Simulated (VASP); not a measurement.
# MgPd (Pm-3m) in VASP: a series of runs

Runs on MgPd. Level: r2SCAN. Tasks: single point.

All numbers are computed with VASP 6.6.1; they aren't measurements. Logs are shortened: lines on timing, memory, paths and dates and some standing lists are left out, and cuts for length are marked.

## 1. The cell of the first run

Symmetry: Pm-3m, No. 221, cubic system. Conventional cell: a = 3.089 Å, b = 3.089 Å, c = 3.089 Å, α = 90.00°, β = 90.00°, γ = 90.00°. Within 3.5 Å of Mg (site symmetry m-3m) lie 8 Pd at 2.68 Å and 6 Mg at 3.09 Å. Pd (site symmetry m-3m) has 8 Mg at 2.68 Å and 6 Pd at 3.09 Å within 3.5 Å.

## 2. Single point, r2SCAN (14.74 Å³/atom)

Input file POSCAR:

```
MgPd
1.0
    3.0889119768      0.0000000000      0.0000000000
    0.0000000000      3.0889119768      0.0000000000
    0.0000000000      0.0000000000      3.0889119768
Mg Pd
1 1
Direct
    0.0000000000      0.0000000000      0.0000000000
    0.5000000000      0.5000000000      0.5000000000
```

Input file INCAR.step1:

```
ALGO = Normal
EDIFF = 1E-4
ENCUT = 520
GGA = PE
ISMEAR = 0
LASPH = True
LCHARG = False
LREAL = False
LWAVE = True
NBANDS = 13
NELM = 100
PREC = Accurate
SIGMA = 0.1
```

Input file INCAR.step2:

```
ALGO = Normal
EDIFF = 1E-7
ENCUT = 520
ISIF = 2
ISMEAR = 0
ISTART = 1
LASPH = True
LCHARG = False
LMIXTAU = True
LREAL = False
LWAVE = False
METAGGA = R2SCAN
NBANDS = 13
NELM = 100
PREC = Accurate
SIGMA = 0.1
```

Input file KPOINTS:

```
k-points
0
Gamma
  14 14 14
```

Potentials or basis: VASP PAW PBE potentials, release 64 (Mg, Pd).

Started as:

```console
> cat potpaw_PBE.64/Mg/POTCAR potpaw_PBE.64/Pd/POTCAR > POTCAR
> cp INCAR.step1 INCAR
> mpirun -np 1 vasp_std > vasp.out
> cp INCAR.step2 INCAR
> mpirun -np 1 vasp_std > vasp.out
```

OUTCAR:

```text
EDIFF = 1E-7
   ENCUT = 520
   ISIF = 2
   ISMEAR = 0
   ISTART = 1
   LASPH = True
   LREAL = False
   METAGGA = R2SCAN
   NELM = 100
   PREC = Accurate

 ion  position               nearest neighbor table
   1  0.000  0.000  0.000-   2 2.68   2 2.68   2 2.68   2 2.68   2 2.68   2 2.68   2 2.68   2 2.68

   2  0.500  0.500  0.500-   1 2.68   1 2.68   1 2.68   1 2.68   1 2.68   1 2.68   1 2.68   1 2.68

  LATTYP: Found a simple cubic cell.
 ALAT       =     3.0889119768

  Lattice vectors:

 A1 = (   3.0889119768,   0.0000000000,   0.0000000000)
 A2 = (   0.0000000000,   3.0889119768,   0.0000000000)
 A3 = (   0.0000000000,   0.0000000000,   3.0889119768)

Analysis of symmetry for initial positions (statically):
=====================================================================
 Subroutine PRICEL returns:
 Original cell was already a primitive cell.

 Routine SETGRP: Setting up the symmetry group for a
 simple cubic supercell.

 Subroutine GETGRP returns: Found 48 space group operations
 (whereof 48 operations were pure point group operations)
 out of a pool of 48 trial point group operations.

The static configuration has the point symmetry O_h .

Analysis of symmetry for dynamics (positions and initial velocities):
=====================================================================
 Subroutine PRICEL returns:
 Original cell was already a primitive cell.

 Routine SETGRP: Setting up the symmetry group for a
 simple cubic supercell.

 Subroutine GETGRP returns: Found 48 space group operations
 (whereof 48 operations were pure point group operations)
 out of a pool of 48 trial point group operations.

The dynamic configuration has the point symmetry O_h .

 Subroutine INISYM returns: Found 48 space group operations
 (whereof 48 operations are pure point group operations),
 and found     1 'primitive' translations

----------------------------------------------------------------------------------------

                                     Primitive cell

  volume of cell :      29.4725

  direct lattice vectors                    reciprocal lattice vectors
     3.088911977  0.000000000  0.000000000     0.323738587  0.000000000  0.000000000
     0.000000000  3.088911977  0.000000000     0.000000000  0.323738587  0.000000000
     0.000000000  0.000000000  3.088911977     0.000000000  0.000000000  0.323738587

  length of vectors
     3.088911977  3.088911977  3.088911977     0.323738587  0.323738587  0.323738587

  position of ions in fractional coordinates (direct lattice)
     0.000000000  0.000000000  0.000000000
     0.500000000  0.500000000  0.500000000

  ion indices of the primitive-cell ions
   primitive index   ion index
                 1           1
                 2           2

----------------------------------------------------------------------------------------

 KPOINTS: k-points

Automatic generation of k-mesh.
 Grid dimensions read from file:
 generate k-points for:   14   14   14

 Generating k-lattice:

  Cartesian coordinates                     Fractional coordinates (reciprocal lattice)
     0.023124185  0.000000000  0.000000000     0.071428571  0.000000000  0.000000000
     0.000000000  0.023124185  0.000000000     0.000000000  0.071428571  0.000000000
     0.000000000  0.000000000  0.023124185     0.000000000  0.000000000  0.071428571

  Length of vectors
     0.023124185  0.023124185  0.023124185

  Shift w.r.t. Gamma in fractional coordinates (k-lattice)
     0.000000000  0.000000000  0.000000000

 Subroutine IBZKPT returns following result:
 ===========================================

 Found    120 irreducible k-points:

 Following reciprocal coordinates:
            Coordinates               Weight
  0.000000  0.000000  0.000000      1.000000
  0.071429  0.000000  0.000000      6.000000
  0.142857  0.000000  0.000000      6.000000
  0.214286  0.000000  0.000000      6.000000
  0.285714  0.000000  0.000000      6.000000
  0.357143  0.000000  0.000000      6.000000
[... 16 lines left out ...]
  0.285714  0.214286  0.000000     24.000000
  0.357143  0.214286  0.000000     24.000000
 [... further k-points ...]
   k-points           NKPTS =    120   k-points in BZ     NKDIM =    120   number of bands    NBANDS=     13
   number of dos      NEDOS =    301   number of ions     NIONS =      2
   total plane-waves  NPLWV =  13824
   dimension x,y,z NGX =    24 NGY =   24 NGZ =   24
   dimension x,y,z NGXF=    48 NGYF=   48 NGZF=   48
   ions per type =               1   1
   NGX,Y,Z   is equivalent  to a cutoff of  12.92, 12.92, 12.92 a.u.
   NGXF,Y,Z  is equivalent  to a cutoff of  25.83, 25.83, 25.83 a.u.
 SYSTEM =  unknown system
   PREC   = accura    normal or accurate (medium, high low for compatibility)
   ISTART =      1    job   : 0-new  1-cont  2-samecut
   ICHARG =      0    charge: 1-file 2-atom 10-const
   ISPIN  =      1    spin polarized calculation?
   LNONCOLLINEAR =      F non collinear calculations
   LSORBIT =      F    spin-orbit coupling
   LASPH  =      T    aspherical Exc in radial PAW
   ENCUT  =  520.0 eV  38.22 Ry    6.18 a.u.   5.74  5.74  5.74*2*pi/ulx,y,z
   NELM   =    100;   NELMIN=  2; NELMDL=  0     # of ELM steps
   EDIFF  = 0.1E-06   stopping-criterion for ELM
   LREAL  =      F    real-space projection
   EDIFFG = 0.1E-05   stopping-criterion for IOM
   NSW    =      0    number of steps for IOM
   IBRION =     -1    ionic relax: 0-MD 1-quasi-New 2-CG
   NFREE  =      0    steps in history (QN), initial steepest desc. (CG)
   ISIF   =      2    stress and relaxation
   ISYM   =      2    0-nonsym 1-usesym 2-fastsym
   POTIM  = 0.5000    time-step for ionic-motion
   TEBEG  =    0.0;   TEEND  =   0.0 temperature during run
   PSTRESS=    0.0 pullay stress
   NELECT =      12.0000    total number of electrons
   NUPDOWN=      -1.0000    fix difference up-down
   EMIN   =  10.00;   EMAX   =-10.00  energy-range for DOS
   EFERMI =   0.00;   METHOD = LEGACY
   ISMEAR =     0;   SIGMA  =   0.10  broadening in eV -4-tet -1-fermi 0-gaus
   EFERMI_NEDOS =   21; number of points for ismear=-14 and -15
   IALGO  =     38    algorithm
   IMIX   =      4    mixing-type and parameters
     AMIX     =   0.40;   BMIX     =  1.00
     AMIX_MAG =   1.60;   BMIX_MAG =  1.00
  volume/ion in A,a.u.               =      14.74        99.45
  Fermi-wavevector in a.u.,A,eV,Ry     =   1.213379  2.292953 20.031694  1.472288
  Thomas-Fermi vector in A             =   2.348833
   LORBIT       =      0    0 simple, 1 ext, 2 COOP (PROOUT), +10 PAW based schemes
   METAGGA = R2SCAN    functional components
   LHFCALC =     F    Hartree Fock is set to
   AEXX    =    0.0000 exact exchange contribution
   IVDW    =     0    specifies the selected vdW correction
   LEPSILON=     F    determine dielectric tensor
   LRPA    =     F    only Hartree local field effects (RPA)
 non-spin polarized calculation
 Gauss-broadening in eV      SIGMA  =   0.10
  energy-cutoff  :      520.00
  volume of cell :       29.47
 maximum number of plane-waves:       840
 NGX is ok and might be reduce to    24
   NGX = 11   NGY = 11   NGZ = 11

 number of electron      12.0000002 magnetization

 Free energy of the ion-electron system (eV)
  ---------------------------------------------------
  ext. energy  EPLUGINS =         0.00000000
  ---------------------------------------------------
  free energy    TOTEN  =       -28.52852218 eV

  energy without entropy =      -28.52647246  energy(sigma->0) =      -28.52749732

 E-fermi :   7.5133     XC(G=0): -12.4421

 val. band max:        7.4497876479   @ k =   0.5000   0.2857   0.2143
 cond. band min:       7.5257569907   @ k =   0.5000   0.3571   0.1429
 fundamental gap:      0.0759693428
 Fermi energy:         7.5132983667

 k-point     1 :       0.0000    0.0000    0.0000
  band No.  band energies     occupation
      1      -0.9389      2.00000
      2       2.8270      2.00000
      3       2.8270      2.00000
      4       5.1286      2.00000
      5       5.1286      2.00000
      6       5.1286      2.00000
      7      15.3329      0.00000
      8      15.3329      0.00000
      9      15.3329      0.00000
     10      18.0609      0.00000
     11      18.0609      0.00000
     12      24.2349      0.00000
     13      28.3716      0.00000

 k-point     2 :       0.0714    0.0000    0.0000
  band No.  band energies     occupation
      1      -0.8451      2.00000
      2       2.8473      2.00000
      3       2.8691      2.00000
      4       5.0787      2.00000
      5       5.0787      2.00000
      6       5.1341      2.00000
      7      14.4761      0.00000
      8      15.4614      0.00000
      9      15.4614      0.00000
     10      17.9810      0.00000
     11      18.7811      0.00000
     12      24.5384      0.00000
     13      27.9658      0.00000

 k-point     3 :       0.1429    0.0000    0.0000
  band No.  band energies     occupation
      1      -0.5690      2.00000
      2       2.9048      2.00000
      3       2.9892      2.00000
      4       4.9431      2.00000
      5       4.9431      2.00000
      6       5.1497      2.00000
      7      12.9411      0.00000
      8      15.8301      0.00000
      9      15.8301      0.00000
     10      17.7562      0.00000
     11      19.8788      0.00000
     12      25.4719      0.00000
     13      27.0078      0.00000
[... 305 lines left out ...]
 k-point    23 :       0.2857    0.2143    0.0000
  band No.  band energies     occupation
      1       1.1505      2.00000
      2       3.1900      2.00000
      3       3.6952      2.00000
      4       4.3413      2.00000
      5       4.6068      2.00000
      6       4.8321      2.00000
      7      10.3486      0.00000
      8      13.1509      0.00000
      9      17.7017      0.00000
     10      18.2767      0.00000
     11      21.9035      0.00000
     12      24.2012      0.00000
     13      24.9914      0.00000

 k-point    24 :       0.3571    0.2143    0.0000
  band No.  band energies     occupation
      1       1.7035      2.00000
      2       3.1300      2.00000
      3       3.7338      2.00000
      4       4.4421      2.00000
      5       4.6457      2.00000
      6       4.8548      2.00000
      7       9.0173      0.00000
      8      13.7530      0.00000
      9      17.0168      0.00000
     10      19.1142      0.00000
     11      21.3432      0.00000
     12      23.8302      0.00000
     13      24.4670      0.00000

 [... further k-points ...]

------------------------ aborting loop because EDIFF is reached ----------------------------------------

  FORCE on cell =-STRESS in cart. coord.  units (eV):
  Direction    XX          YY          ZZ          XY          YZ          ZX
  --------------------------------------------------------------------------------------
  -------------------------------------------------------------------------------------
  Total        1.3267184      1.3267184      1.3267184     -0.0000000     -0.0000000     -0.0000000
  in kB       72.1228262     72.1228262     72.1228262     -0.0000000     -0.0000000     -0.0000000
  external PRESSURE =      72.1228262 kB  Pullay stress =       0.0000000 kB

 VOLUME and BASIS-vectors are now :
 -----------------------------------------------------------------------------
  energy-cutoff  :      520.00
  volume of cell :       29.47
      direct lattice vectors                 reciprocal lattice vectors
     3.088911977  0.000000000  0.000000000     0.323738587  0.000000000  0.000000000
     0.000000000  3.088911977  0.000000000     0.000000000  0.323738587  0.000000000
     0.000000000  0.000000000  3.088911977     0.000000000  0.000000000  0.323738587

 POSITION                                       TOTAL-FORCE (eV/Angst)
 -----------------------------------------------------------------------------------
      0.00000      0.00000      0.00000         0.000000      0.000000      0.000000
      1.54446      1.54446      1.54446         0.000000      0.000000      0.000000
 -----------------------------------------------------------------------------------
    total drift:                                0.000000     -0.000000     -0.000000

  FREE ENERGIE OF THE ION-ELECTRON SYSTEM (eV)
  ---------------------------------------------------
  free  energy   TOTEN  =       -28.5285221831 eV

  energy  without entropy=      -28.5264724644  energy(sigma->0) =      -28.52749732
```

It took 38 s on 1 thread of Intel Xeon 6975P-C (Granite Rapids), shared host; peak memory 0.18 GiB.

What came out:

```yaml
Free_energy: -28.5285 eV
Pressure: 7.2 GPa
Band_gap_on_the_k_mesh: zero (bands 6 and 7 overlap by 4.00 eV)
```

Caveat: the cell stands under pressure; the PAW data sets were made with another functional, which shifts forces and pressure a little.

[end of part 1 of 3]

The gap in the log of VASP goes by the Fermi energy; the results here count the filled bands.